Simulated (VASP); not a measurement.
# ScBe5 (P6/mmm) in VASP: single point with PBEsol

Aim: the single point of ScBe5 with PBEsol.

All numbers are computed with VASP 6.6.1; they aren't measurements. Logs are shortened: lines on timing, memory, paths and dates and some standing lists are left out, and cuts for length are marked.

## (1) The cell of the first run

Symmetry: P6/mmm, No. 191, hexagonal system. Conventional cell: a = 4.537 Å, b = 4.537 Å, c = 3.530 Å, α = 90.00°, β = 90.00°, γ = 120.00°. Within 3.6 Å of Sc (site symmetry 6/mmm) lie 18 Be at 2.62 to 2.87 Å and 2 Sc at 3.53 Å. Be (site symmetry -6m2) has 9 Be at 2.20 to 2.62 Å and 3 Sc at 2.62 Å within 2.9 Å. Within 2.9 Å of Be (site symmetry mmm) lie 8 Be at 2.20 to 2.27 Å and 4 Sc at 2.87 Å.

## (2) Single point, PBEsol

File INCAR:

```
SYSTEM = ScBe5
PREC = Accurate
ENCUT = 600
EDIFF = 1E-6
ISMEAR = -1
SIGMA = 0.05
LREAL = .False.
LASPH = .True.
NELM = 120
ALGO = Normal
ISIF = 2
LWAVE = .False.
LCHARG = .False.
GGA = PS
NBANDS = 20
GGA_COMPAT = .False.
```

File KPOINTS:

```
regular mesh
0
Gamma
  6 6 7
  0 0 0
```

File POSCAR:

```
ScBe5
1.0
    4.5365600000      0.0000000000      0.0000000000
   -2.2682800000      3.9287762058      0.0000000000
    0.0000000000      0.0000000000      3.5303110000
Sc Be
1 5
Direct
    0.0000000000      0.0000000000      0.0000000000
    0.3333333333      0.6666666667      0.0000000000
    0.6666666667      0.3333333333      0.0000000000
    0.5000000000      0.0000000000      0.5000000000
    0.0000000000      0.5000000000      0.5000000000
    0.5000000000      0.5000000000      0.5000000000
```

Potentials or basis: VASP PAW PBE potentials, release 64 (Sc_sv, Be).

Command:

```bash
$ cat potpaw_PBE.64/Sc_sv/POTCAR potpaw_PBE.64/Be/POTCAR > POTCAR
$ mpirun -np 1 vasp_std > vasp.out
```

OUTCAR:

```text
SYSTEM = ScBe5
   PREC = Accurate
   ENCUT = 600
   EDIFF = 1E-6
   ISMEAR = -1
   LREAL = .False.
   LASPH = .True.
   NELM = 120
   ISIF = 2
   GGA = PS

 ion  position               nearest neighbor table
   1  0.000  0.000  0.000-   2 2.62   3 2.62   3 2.62   2 2.62   3 2.62   2 2.62   4 2.87   4 2.87
                             4 2.87   4 2.87   6 2.87   5 2.87   5 2.87   5 2.87   5 2.87   6 2.87
   2  0.333  0.667  0.000-   5 2.20   5 2.20   4 2.20   4 2.20   6 2.20   6 2.20   1 2.62   1 2.62
                             1 2.62
   3  0.667  0.333  0.000-   5 2.20   5 2.20   4 2.20   4 2.20   6 2.20   6 2.20   1 2.62   1 2.62
                             1 2.62
   4  0.500  0.000  0.500-   2 2.20   3 2.20   2 2.20   3 2.20   5 2.27   6 2.27   6 2.27   5 2.27
                             1 2.87   1 2.87   1 2.87   1 2.87
   5  0.000  0.500  0.500-   2 2.20   3 2.20   2 2.20   3 2.20   6 2.27   6 2.27   4 2.27   4 2.27
                             1 2.87   1 2.87   1 2.87   1 2.87
   6  0.500  0.500  0.500-   2 2.20   3 2.20   2 2.20   3 2.20   5 2.27   5 2.27   4 2.27   4 2.27
                             1 2.87   1 2.87   1 2.87   1 2.87

  LATTYP: Found a hexagonal cell.
 ALAT       =     4.5365600000
 C/A-ratio  =     0.7781911845

  Lattice vectors:

 A1 = (   4.5365600000,   0.0000000000,   0.0000000000)
 A2 = (  -2.2682800000,   3.9287762058,   0.0000000000)
 A3 = (   0.0000000000,   0.0000000000,   3.5303110000)

Analysis of symmetry for initial positions (statically):
=====================================================================
 Subroutine PRICEL returns:
 Original cell was already a primitive cell.

 Routine SETGRP: Setting up the symmetry group for a
 hexagonal supercell.

 Subroutine GETGRP returns: Found 24 space group operations
 (whereof 24 operations were pure point group operations)
 out of a pool of 24 trial point group operations.

The static configuration has the point symmetry D_6h.

Analysis of symmetry for dynamics (positions and initial velocities):
=====================================================================
 Subroutine PRICEL returns:
 Original cell was already a primitive cell.

 Routine SETGRP: Setting up the symmetry group for a
 hexagonal supercell.

 Subroutine GETGRP returns: Found 24 space group operations
 (whereof 24 operations were pure point group operations)
 out of a pool of 24 trial point group operations.

The dynamic configuration has the point symmetry D_6h.

 Subroutine INISYM returns: Found 24 space group operations
 (whereof 24 operations are pure point group operations),
 and found     1 'primitive' translations

----------------------------------------------------------------------------------------

                                     Primitive cell

  volume of cell :      62.9212

  direct lattice vectors                    reciprocal lattice vectors
     4.536560000  0.000000000  0.000000000     0.220431340  0.127266094  0.000000000
    -2.268280000  3.928776206  0.000000000     0.000000000  0.254532187  0.000000000
     0.000000000  0.000000000  3.530311000     0.000000000  0.000000000  0.283261163

  length of vectors
     4.536560000  4.536560000  3.530311000     0.254532187  0.254532187  0.283261163

  position of ions in fractional coordinates (direct lattice)
     0.000000000  0.000000000  0.000000000
     0.333333333  0.666666667  0.000000000
     0.666666667  0.333333333  0.000000000
     0.500000000  0.000000000  0.500000000
     1.000000000  0.500000000  0.500000000
     0.500000000  0.500000000  0.500000000

  ion indices of the primitive-cell ions
   primitive index   ion index
                 1           1
                 2           2
                 3           3
                 4           4
                 5           5
                 6           6

----------------------------------------------------------------------------------------

 KPOINTS: regular mesh

Automatic generation of k-mesh.
 Grid dimensions read from file:
 generate k-points for:    6    6    7

 Generating k-lattice:

  Cartesian coordinates                     Fractional coordinates (reciprocal lattice)
     0.036738557  0.021211016  0.000000000     0.166666667  0.000000000  0.000000000
     0.000000000  0.042422031  0.000000000     0.000000000  0.166666667  0.000000000
     0.000000000  0.000000000  0.040465880     0.000000000  0.000000000  0.142857143

  Length of vectors
     0.042422031  0.042422031  0.040465880

  Shift w.r.t. Gamma in fractional coordinates (k-lattice)
     0.000000000  0.000000000  0.000000000

 Subroutine IBZKPT returns following result:
 ===========================================

 Found     28 irreducible k-points:

 Following reciprocal coordinates:
            Coordinates               Weight
  0.000000  0.000000  0.000000      1.000000
  0.166667 -0.000000  0.000000      6.000000
  0.333333 -0.000000  0.000000      6.000000
  0.500000  0.000000  0.000000      3.000000
  0.166667  0.166667  0.000000      6.000000
  0.333333  0.166667  0.000000     12.000000
[... 16 lines left out ...]
  0.166667 -0.000000  0.428571     12.000000
  0.333333 -0.000000  0.428571     12.000000
 [... further k-points ...]
   k-points           NKPTS =     28   k-points in BZ     NKDIM =     28   number of bands    NBANDS=     20
   number of dos      NEDOS =    301   number of ions     NIONS =      6
   total plane-waves  NPLWV =  36288
   dimension x,y,z NGX =    36 NGY =   36 NGZ =   28
   dimension x,y,z NGXF=    72 NGYF=   72 NGZF=   56
   ions per type =               1   5
   NGX,Y,Z   is equivalent  to a cutoff of  13.19, 13.19, 13.19 a.u.
   NGXF,Y,Z  is equivalent  to a cutoff of  26.38, 26.38, 26.37 a.u.
 SYSTEM =  ScBe5
   PREC   = accura    normal or accurate (medium, high low for compatibility)
   ISTART =      0    job   : 0-new  1-cont  2-samecut
   ICHARG =      2    charge: 1-file 2-atom 10-const
   ISPIN  =      1    spin polarized calculation?
   LNONCOLLINEAR =      F non collinear calculations
   LSORBIT =      F    spin-orbit coupling
   LASPH  =      T    aspherical Exc in radial PAW
   ENCUT  =  600.0 eV  44.10 Ry    6.64 a.u.   9.06  9.06  7.05*2*pi/ulx,y,z
   NELM   =    120;   NELMIN=  2; NELMDL= -5     # of ELM steps
   EDIFF  = 0.1E-05   stopping-criterion for ELM
   LREAL  =      F    real-space projection
   EDIFFG = 0.1E-04   stopping-criterion for IOM
   NSW    =      0    number of steps for IOM
   IBRION =     -1    ionic relax: 0-MD 1-quasi-New 2-CG
   NFREE  =      0    steps in history (QN), initial steepest desc. (CG)
   ISIF   =      2    stress and relaxation
   ISYM   =      2    0-nonsym 1-usesym 2-fastsym
   POTIM  = 0.5000    time-step for ionic-motion
   TEBEG  =    0.0;   TEEND  =   0.0 temperature during run
   PSTRESS=    0.0 pullay stress
   NELECT =      21.0000    total number of electrons
   NUPDOWN=      -1.0000    fix difference up-down
   EMIN   =  10.00;   EMAX   =-10.00  energy-range for DOS
   EFERMI =   0.00;   METHOD = LEGACY
   ISMEAR =    -1;   SIGMA  =   0.05  broadening in eV -4-tet -1-fermi 0-gaus
   EFERMI_NEDOS =   21; number of points for ismear=-14 and -15
   IALGO  =     38    algorithm
   IMIX   =      4    mixing-type and parameters
     AMIX     =   0.40;   BMIX     =  1.00
     AMIX_MAG =   1.60;   BMIX_MAG =  1.00
  volume/ion in A,a.u.               =      10.49        70.77
  Fermi-wavevector in a.u.,A,eV,Ry     =   1.135574  2.145925 17.545113  1.289529
  Thomas-Fermi vector in A             =   2.272279
   LORBIT       =      0    0 simple, 1 ext, 2 COOP (PROOUT), +10 PAW based schemes
   GGA     = PS    functional components
   LHFCALC =     F    Hartree Fock is set to
   AEXX    =    0.0000 exact exchange contribution
   IVDW    =     0    specifies the selected vdW correction
   LEPSILON=     F    determine dielectric tensor
   LRPA    =     F    only Hartree local field effects (RPA)
 non-spin polarized calculation
  energy-cutoff  :      600.00
  volume of cell :       62.92
 maximum number of plane-waves:      2124
   NGX = 19   NGY = 19   NGZ = 15

 number of electron      21.0000001 magnetization

 Free energy of the ion-electron system (eV)
  ---------------------------------------------------
  ext. energy  EPLUGINS =         0.00000000
  ---------------------------------------------------
  free energy    TOTEN  =       -27.76844759 eV

  energy without entropy =      -27.75618100  energy(sigma->0) =      -27.76231429

 E-fermi :   5.0196     XC(G=0): -10.5128

 val. band max:        4.9325490491   @ k =   0.3333   0.1667   0.2857
 cond. band min:       5.0269330131   @ k =   0.1667   0.1667   0.1429
 fundamental gap:      0.0943839640
 Fermi energy:         5.0196097216

 k-point     1 :       0.0000    0.0000    0.0000
  band No.  band energies     occupation
      1     -43.5515      2.00000
      2     -22.3439      2.00000
      3     -22.3439      2.00000
      4     -22.2039      2.00000
      5      -3.7442      2.00000
      6       1.9306      2.00000
[... 12 lines left out ...]
     19      11.6770      0.00000
     20      11.6770      0.00000

 k-point     2 :       0.1667   -0.0000    0.0000
  band No.  band energies     occupation
      1     -43.5514      2.00000
      2     -22.3475      2.00000
      3     -22.3451      2.00000
      4     -22.2035      2.00000
      5      -3.5155      2.00000
      6       0.7571      2.00000
[... 12 lines left out ...]
     19      11.9500      0.00000
     20      12.9925      0.00000
[... 465 lines left out ...]
      3     -22.3330      2.00000
      4     -22.3044      2.00000
      5      -1.8288      2.00000
      6      -0.5806      2.00000
[... 12 lines left out ...]
     19      11.1607      0.00000
     20      11.6250      0.00000

 k-point    24 :       0.3333   -0.0000    0.4286
  band No.  band energies     occupation
      1     -43.5438      2.00000
      2     -22.3425      2.00000
      3     -22.3353      2.00000
      4     -22.3035      2.00000
      5      -1.2982      2.00000
      6      -0.0720      2.00000
[... 12 lines left out ...]
     19      11.8180      0.00000
     20      12.5957      0.00000

 [... further k-points ...]

------------------------ aborting loop because EDIFF is reached ----------------------------------------

  FORCE on cell =-STRESS in cart. coord.  units (eV):
  Direction    XX          YY          ZZ          XY          YZ          ZX
  --------------------------------------------------------------------------------------
  -------------------------------------------------------------------------------------
  Total       -1.1490782     -1.1490782     -0.5908201      0.0000000      0.0000000      0.0000000
  in kB      -29.2592531    -29.2592531    -15.0441939      0.0000000      0.0000000      0.0000000
  external PRESSURE =     -24.5209000 kB  Pullay stress =       0.0000000 kB

 VOLUME and BASIS-vectors are now :
 -----------------------------------------------------------------------------
  energy-cutoff  :      600.00
  volume of cell :       62.92
      direct lattice vectors                 reciprocal lattice vectors
     4.536560000  0.000000000  0.000000000     0.220431340  0.127266094  0.000000000
    -2.268280000  3.928776206  0.000000000     0.000000000  0.254532187  0.000000000
     0.000000000  0.000000000  3.530311000     0.000000000  0.000000000  0.283261163

 POSITION                                       TOTAL-FORCE (eV/Angst)
 -----------------------------------------------------------------------------------
      0.00000      0.00000      0.00000         0.000000      0.000000     -0.000000
     -0.00000      2.61918      0.00000         0.000000      0.000000      0.000000
      2.26828      1.30959      0.00000        -0.000000     -0.000000     -0.000000
      2.26828      0.00000      1.76516         0.000000      0.000000     -0.000000
     -1.13414      1.96439      1.76516         0.000000      0.000000     -0.000000
      1.13414      1.96439      1.76516         0.000000      0.000000     -0.000000
 -----------------------------------------------------------------------------------
    total drift:                               -0.000000     -0.000000     -0.000000

  FREE ENERGIE OF THE ION-ELECTRON SYSTEM (eV)
  ---------------------------------------------------
  free  energy   TOTEN  =       -27.7684475865 eV

  energy  without entropy=      -27.7561809963  energy(sigma->0) =      -27.76231429
```

It took 16 s on 1 thread of Intel Xeon 6975P-C (Granite Rapids), shared host; peak memory 0.2 GiB.

What came out:

```
Free energy            : -27.7684 eV
Pressure               : -2.5 GPa
Band gap on the k mesh : zero (an odd number of electrons rules out a gap without spin polarisation)
```

Caveat: the PAW data sets were made with another functional, which shifts forces and pressure a little.
